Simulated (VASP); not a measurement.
# Ca12Sn4H7 (a cell with a defect) in VASP: notebook, part 3 of 3

VASP 6.6.1. The steps go on from the part before.

**5. Molecular dynamics, PBE**

INCAR

```
  ALGO = Normal
  ANDERSEN_PROB = 0.0
  EDIFF = 1E-5
  ENCUT = 520
  GGA = PE
  IBRION = 0
  ISIF = 2
  ISMEAR = -1
  ISYM = 0
  LASPH = True
  LCHARG = True
  LREAL = Auto
  LWAVE = False
  MDALGO = 1
  NELM = 100
  NELMIN = 4
  NSW = 40
  POTIM = 0.75
  PREC = Accurate
  RANDOM_SEED = 457270 0 0
  SIGMA = 0.05
  TEBEG = 1000.0
  TEEND = 1000.0
```

KPOINTS

```
k-points
0
Gamma
  1 1 1
```

POSCAR

```
Ca12Sn4H7
1.0
    4.4330000000     -5.6855000000      0.0000000000
    4.4330000000      5.6855000000      0.0000000000
    0.0000000000      0.0000000000     10.4400000000
Ca Sn H
12 4 7
Direct
    0.8895000000      0.1105000000      0.1250000000
    0.1105000000      0.8895000000      0.3750000000
    0.8135700000      0.5906300000      0.1250000000
    0.1864300000      0.4093700000      0.3750000000
    0.5906300000      0.8135700000      0.3750000000
    0.4093700000      0.1864300000      0.1250000000
    0.8895000000      0.1105000000      0.6250000000
    0.1105000000      0.8895000000      0.8750000000
    0.8135700000      0.5906300000      0.6250000000
    0.1864300000      0.4093700000      0.8750000000
    0.5906300000      0.8135700000      0.8750000000
    0.4093700000      0.1864300000      0.6250000000
    0.3070100000      0.6929900000      0.1250000000
    0.6929900000      0.3070100000      0.3750000000
    0.3070100000      0.6929900000      0.6250000000
    0.6929900000      0.3070100000      0.8750000000
    0.8510000000      0.8510000000      0.2500000000
    0.8510000000      0.8510000000      0.0000000000
    0.1490000000      0.1490000000      0.2500000000
    0.1490000000      0.1490000000      0.5000000000
    0.8510000000      0.8510000000      0.7500000000
    0.8510000000      0.8510000000      0.5000000000
    0.1490000000      0.1490000000      0.7500000000
```

Potentials or basis: VASP PAW PBE potentials, release 64 (Ca_sv, Sn_d, H).

On the command line:

```console
> cat potpaw_PBE.64/Ca_sv/POTCAR potpaw_PBE.64/Sn_d/POTCAR potpaw_PBE.64/H/POTCAR > POTCAR
> mpirun -np 1 vasp_gam > vasp.out
```

OUTCAR:

```text
EDIFF = 1E-5
   ENCUT = 520
   GGA = PE
   IBRION = 0
   ISIF = 2
   ISMEAR = -1
   ISYM = 0
   LASPH = True
   LREAL = Auto
   NELM = 100
   NELMIN = 4
   NSW = 40
   POTIM = 0.75
   PREC = Accurate
   TEBEG = 1000.0

 ion  position               nearest neighbor table
   1  0.889  0.111  0.125-  14 3.44  16 3.44
   2  0.111  0.889  0.375-  13 3.44  15 3.44
   3  0.814  0.591  0.125-  14 3.30  16 3.30  13 3.45
   4  0.186  0.409  0.375-  13 3.30  15 3.30  14 3.45
   5  0.591  0.814  0.375-  13 3.30  15 3.30  14 3.45
   6  0.409  0.186  0.125-  14 3.30  16 3.30  13 3.45
   7  0.889  0.111  0.625-  14 3.44  16 3.44
   8  0.111  0.889  0.875-  13 3.44  15 3.44
   9  0.814  0.591  0.625-  14 3.30  16 3.30  15 3.45
  10  0.186  0.409  0.875-  13 3.30  15 3.30  16 3.45
  11  0.591  0.814  0.875-  13 3.30  15 3.30  16 3.45
  12  0.409  0.186  0.625-  14 3.30  16 3.30  15 3.45
  13  0.307  0.693  0.125-   4 3.30   5 3.30  10 3.30  11 3.30   2 3.44   8 3.44   6 3.45   3 3.45
[... 7 lines left out ...]
  17  0.851  0.851  0.250-
  18  0.851  0.851  0.000-
  19  0.149  0.149  0.250-
  20  0.149  0.149  0.500-
  21  0.851  0.851  0.750-
  22  0.851  0.851  0.500-
  23  0.149  0.149  0.750-

IMPORTANT INFORMATION: All symmetrisations will be switched off!
NOSYMM: (Re-)initialisation of all symmetry stuff for point group C_1.

----------------------------------------------------------------------------------------

                                     Primitive cell

  volume of cell :     526.2558

  direct lattice vectors                    reciprocal lattice vectors
     4.433000000 -5.685500000  0.000000000     0.112790435 -0.087943013  0.000000000
     4.433000000  5.685500000  0.000000000     0.112790435  0.087943013  0.000000000
     0.000000000  0.000000000 10.440000000     0.000000000  0.000000000  0.095785441

  length of vectors
     7.209465948  7.209465948 10.440000000     0.143023270  0.143023270  0.095785441

  position of ions in fractional coordinates (direct lattice)
     0.889500000  0.110500000  0.125000000
     0.110500000  0.889500000  0.375000000
     0.813570000  0.590630000  0.125000000
     0.186430000  0.409370000  0.375000000
     0.590630000  0.813570000  0.375000000
     0.409370000  0.186430000  0.125000000
[... 15 lines left out ...]
     0.851000000  0.851000000  0.500000000
     0.149000000  0.149000000  0.750000000

  ion indices of the primitive-cell ions
   primitive index   ion index
                 1           1
                 2           2
                 3           3
                 4           4
                 5           5
                 6           6
[... 15 lines left out ...]
                22          22
                23          23

----------------------------------------------------------------------------------------

 KPOINTS: k-points

Automatic generation of k-mesh.
 Grid dimensions read from file:
 generate k-points for:    1    1    1

 Generating k-lattice:

  Cartesian coordinates                     Fractional coordinates (reciprocal lattice)
[... 35 lines left out ...]
   NELM   =    100;   NELMIN=  4; NELMDL= -5     # of ELM steps
   EDIFF  = 0.1E-04   stopping-criterion for ELM
   LREAL  =      T    real-space projection
   EDIFFG = 0.1E-03   stopping-criterion for IOM
   NSW    =     40    number of steps for IOM
   IBRION =      0    ionic relax: 0-MD 1-quasi-New 2-CG
   NFREE  =      0    steps in history (QN), initial steepest desc. (CG)
   ISIF   =      2    stress and relaxation
   ISYM   =      0    0-nonsym 1-usesym 2-fastsym
   POTIM  = 0.7500    time-step for ionic-motion
   TEBEG  = 1000.0;   TEEND  =1000.0 temperature during run
   PSTRESS=    0.0 pullay stress
   NELECT =     183.0000    total number of electrons
   NUPDOWN=      -1.0000    fix difference up-down
   EMIN   =  10.00;   EMAX   =-10.00  energy-range for DOS
   EFERMI =   0.00;   METHOD = LEGACY
   ISMEAR =    -1;   SIGMA  =   0.05  broadening in eV -4-tet -1-fermi 0-gaus
   EFERMI_NEDOS =   21; number of points for ismear=-14 and -15
   IALGO  =     38    algorithm
   IMIX   =      4    mixing-type and parameters
     AMIX     =   0.40;   BMIX     =  1.00
     AMIX_MAG =   1.60;   BMIX_MAG =  1.00
  volume/ion in A,a.u.               =      22.88       154.41
  Fermi-wavevector in a.u.,A,eV,Ry     =   1.151223  2.175497 18.032006  1.325315
  Thomas-Fermi vector in A             =   2.287882
   LORBIT       =      0    0 simple, 1 ext, 2 COOP (PROOUT), +10 PAW based schemes
   GGA     = PE    functional components
   LHFCALC =     F    Hartree Fock is set to
   AEXX    =    0.0000 exact exchange contribution
   IVDW    =     0    specifies the selected vdW correction
   LEPSILON=     F    determine dielectric tensor
   LRPA    =     F    only Hartree local field effects (RPA)
 molecular dynamics for ions
 non-spin polarized calculation
  energy-cutoff  :      520.00
  volume of cell :      526.26
 maximum number of plane-waves:      7092
 NGX is ok and might be reduce to    54
   NGX = 27   NGY = 27   NGZ = 39

--------------------------------------- Ionic step        1  -------------------------------------------

 number of electron     183.0000011 magnetization

 Free energy of the ion-electron system (eV)
  ---------------------------------------------------
  ext. energy  EPLUGINS =         0.00000000
  ---------------------------------------------------
  free energy    TOTEN  =       -74.87367724 eV

  energy without entropy =      -74.79752308  energy(sigma->0) =      -74.83560016

------------------------ aborting loop because EDIFF is reached ----------------------------------------

  FORCE on cell =-STRESS in cart. coord.  units (eV):
  Direction    XX          YY          ZZ          XY          YZ          ZX
  --------------------------------------------------------------------------------------
  -------------------------------------------------------------------------------------
  Total        0.1878417      4.4055294      6.6692242     -0.0002712     -0.3019411      0.0004836
  in kB        0.5718810     13.4125638     20.3043463     -0.0008257     -0.9192549      0.0014725
  external PRESSURE =      11.4295970 kB  Pullay stress =       0.0000000 kB
[... 178 lines left out ...]
  ENERGY OF THE ELECTRON-ION-THERMOSTAT SYSTEM (eV)
  ---------------------------------------------------
% ion-electron   TOTEN  =       -74.822491  see above
  kinetic energy EKIN   =         2.796675
  kin. lattice  EKIN_LAT=         0.000000  (temperature  983.45 K)
  nose potential ES     =         0.000000
  nose kinetic   EPS    =         0.000000
  ---------------------------------------------------
  total energy   ETOTAL =       -72.025816 eV

[... ionic steps 4 to 37 ...]

--------------------------------------- Ionic step       38  -------------------------------------------

 number of electron     182.9999974 magnetization

------------------------ aborting loop because EDIFF is reached ----------------------------------------
[... 129 lines left out ...]
--------------------------------------- Ionic step       40  -------------------------------------------

 number of electron     182.9999976 magnetization

 Free energy of the ion-electron system (eV)
  ---------------------------------------------------
  ext. energy  EPLUGINS =         0.00000000
  ---------------------------------------------------
  free energy    TOTEN  =       -73.86053219 eV

  energy without entropy =      -73.78328762  energy(sigma->0) =      -73.82190991

 E-fermi :   3.4952     XC(G=0):  -8.8817

 val. band max:        3.0539610371   @ k =   0.0000   0.0000   0.0000
 cond. band min:       3.4981866066   @ k =   0.0000   0.0000   0.0000
 fundamental gap:      0.4442255696
 Fermi energy:         3.4952281592

 k-point     1 :       0.0000    0.0000    0.0000
  band No.  band energies     occupation
      1     -37.8384      2.00000
      2     -37.8180      2.00000
      3     -37.8024      2.00000
      4     -37.8000      2.00000
      5     -37.7986      2.00000
      6     -37.6746      2.00000
[... 95 lines left out ...]
    102       5.3168      0.00000
    103       5.3873      0.00000
 [bands above 103 left out]

------------------------ aborting loop because EDIFF is reached ----------------------------------------

  FORCE on cell =-STRESS in cart. coord.  units (eV):
  Direction    XX          YY          ZZ          XY          YZ          ZX
  --------------------------------------------------------------------------------------
  -------------------------------------------------------------------------------------
  Total        3.9747011      5.6213447      6.2750036      1.2549210     -0.4138676      0.3936911
  in kB       12.1009139     17.1140938     19.1041479      3.8205868     -1.2600133      1.1985863
  external PRESSURE =      16.1063852 kB  Pullay stress =       0.0000000 kB
[... 44 lines left out ...]
  ENERGY OF THE ELECTRON-ION-THERMOSTAT SYSTEM (eV)
  ---------------------------------------------------
% ion-electron   TOTEN  =       -73.860532  see above
  kinetic energy EKIN   =         1.835562
  kin. lattice  EKIN_LAT=         0.000000  (temperature  645.48 K)
  nose potential ES     =         0.000000
  nose kinetic   EPS    =         0.000000
  ---------------------------------------------------
  total energy   ETOTAL =       -72.024970 eV
```

Run time: 18 min. Hardware: 1 thread of Intel Xeon Platinum 8488C (Sapphire Rapids), shared host; peak memory 0.62 GiB.

Step by step:
```csv
step,potential energy change (eV),largest force (eV/Å),pressure (GPa),volume (Å³),temperature (K)
1,0.0000,0.6670,1.14,526.26,1001
2,0.0086,0.6666,1.14,526.26,998
3,0.0512,0.6676,1.16,526.26,984
4,0.1254,0.7731,1.20,526.26,958
5,0.2262,0.9113,1.24,526.26,922
6,0.3462,1.0589,1.29,526.26,880
7,0.4757,1.2078,1.36,526.26,835
8,0.6037,1.3416,1.42,526.26,790
9,0.7188,1.4483,1.47,526.26,750
10,0.8107,1.5131,1.51,526.26,718
11,0.8719,1.5265,1.55,526.26,696
12,0.8985,1.4909,1.55,526.26,687
13,0.8910,1.3984,1.55,526.26,689
14,0.8538,1.2764,1.53,526.26,702
15,0.7939,1.2119,1.52,526.26,723
16,0.7202,1.1447,1.47,526.26,749
17,0.6412,1.0982,1.43,526.26,776
18,0.5648,1.0361,1.39,526.26,803
19,0.4966,1.0765,1.36,526.26,827
20,0.4408,1.1323,1.33,526.26,847
21,0.4001,1.1866,1.30,526.26,861
22,0.3755,1.2391,1.29,526.26,870
23,0.3672,1.2901,1.27,526.26,872
24,0.3748,1.3371,1.28,526.26,870
25,0.3976,1.3778,1.28,526.26,862
26,0.4343,1.4098,1.30,526.26,849
27,0.4834,1.4323,1.32,526.26,832
28,0.5427,1.4426,1.34,526.26,811
29,0.6093,1.4395,1.38,526.26,788
30,0.6796,1.4220,1.42,526.26,763
31,0.7495,1.3899,1.44,526.26,738
32,0.8145,1.3735,1.48,526.26,716
33,0.8710,1.4591,1.51,526.26,696
34,0.9165,1.4879,1.54,526.26,680
35,0.9502,1.4600,1.56,526.26,668
36,0.9732,1.3825,1.58,526.26,660
37,0.9879,1.2796,1.59,526.26,654
38,0.9977,1.3625,1.60,526.26,651
39,1.0054,1.4398,1.61,526.26,648
40,1.0131,1.5113,1.61,526.26,646
```

**6. Single point, PBE**

INCAR

```
SYSTEM = Ca12Sn4H7
PREC = Accurate
ENCUT = 520
EDIFF = 1E-7
ISMEAR = -1
SIGMA = 0.05
LREAL = Auto
LASPH = .TRUE.
NELM = 100
ALGO = Normal
ISIF = 2
LWAVE = .FALSE.
LCHARG = .FALSE.
GGA = PE
NBANDS = 108
```

KPOINTS

```
Automatic mesh
0
G
  1 1 1
  0 0 0
```

POSCAR

```
Ca12Sn4H7
1.0
    4.4330000000     -5.6855000000      0.0000000000
    4.4330000000      5.6855000000      0.0000000000
    0.0000000000      0.0000000000     10.4400000000
Ca Sn H
12 4 7
Direct
    0.8720979108      0.0946289107      0.1328448276
    0.0993266596      0.8722050345      0.3683237548
    0.8692473679      0.5776283370      0.1257567050
    0.1734531299      0.4169145669      0.3641475096
    0.5562856668      0.7638135887      0.3593965517
    0.4359487052      0.1822331129      0.1473754789
    0.8722327574      0.0992312624      0.6229022989
    0.0684845649      0.8638411738      0.8443773946
    0.8042738320      0.5745666823      0.6091379310
    0.1542474085      0.4332554113      0.8802298851
    0.5695558677      0.8869070242      0.8742528736
    0.4049583403      0.2065237260      0.6322701149
    0.3342329843      0.7221847915      0.1112068966
    0.7145708678      0.2478924754      0.3754693487
    0.2963670033      0.6962790603      0.6313984674
    0.6959520583      0.3426673868      0.8957471264
    0.8107172150      0.8242252618      0.2265613027
    0.8172557106      0.8344925411     -0.0091570881
    0.1443931806      0.2153631920      0.2024808429
    0.2120136286      0.1793691822      0.4977873563
    0.7998089913      0.8652034157      0.7320114943
    0.8067287058      0.8248977323      0.4871551724
    0.1836012735      0.1675604680      0.7838218391
```

Potentials or basis: VASP PAW PBE potentials, release 64 (Ca_sv, Sn_d, H).

On the command line:

```console
> cat potpaw_PBE.64/Ca_sv/POTCAR potpaw_PBE.64/Sn_d/POTCAR potpaw_PBE.64/H/POTCAR > POTCAR
> mpirun -np 1 vasp_gam > vasp.out
```

Wall time 84 s (1 thread of Intel Xeon Platinum 8488C (Sapphire Rapids), shared host); peak memory 0.5 GiB.

It converged, with:

| Property | Result |
| --- | --- |
| Free energy | -73.5054 eV |
| Pressure | 2.0 GPa |
| Largest force | 1.537 eV/Å |
| Band gap on the k mesh | none (metal or under the smearing width) |

Forces in eV/Å, atoms in the order of the input:
```
Ca  -0.616 -0.305 -0.683
Ca   0.331  0.888  0.448
Ca  -0.057  0.581  0.019
Ca  -0.319  0.101  0.375
Ca   0.852  0.109  0.403
Ca  -0.045  0.224 -0.452
Ca   0.758 -0.171 -0.566
Ca  -0.105  0.383  0.783
Ca   0.061 -0.179  0.377
Ca   0.269 -0.369 -0.306
Ca  -0.384 -0.478 -0.213
Ca   0.570 -0.923  0.520
Sn  -0.513  0.622  0.234
Sn   0.380  0.426  0.441
Sn  -0.110  0.416 -0.588
Sn  -0.076 -0.146 -0.915
H    0.046 -0.396  0.544
H    0.327 -0.148 -0.015
H    0.253 -0.526  0.197
H   -1.006  0.736 -0.899
H   -0.573 -0.711  0.425
H    0.251 -0.193  0.033
H   -0.293  0.057 -0.164
```

Stress tensor (GPa, compression positive):
```
 1.71 -0.27  0.22
-0.27  1.78 -0.67
 0.22 -0.67  2.47
```

Levels at points of the mesh, in eV from the Fermi level:
```tsv
k point	band 88	band 89	band 90	band 91	band 92	band 93	band 94	band 95	band 96	band 97
(0.00, 0.00, 0.00)	-0.85	-0.73	-0.50	-0.29	0.00	0.65	0.82	0.89	1.02	1.49
```
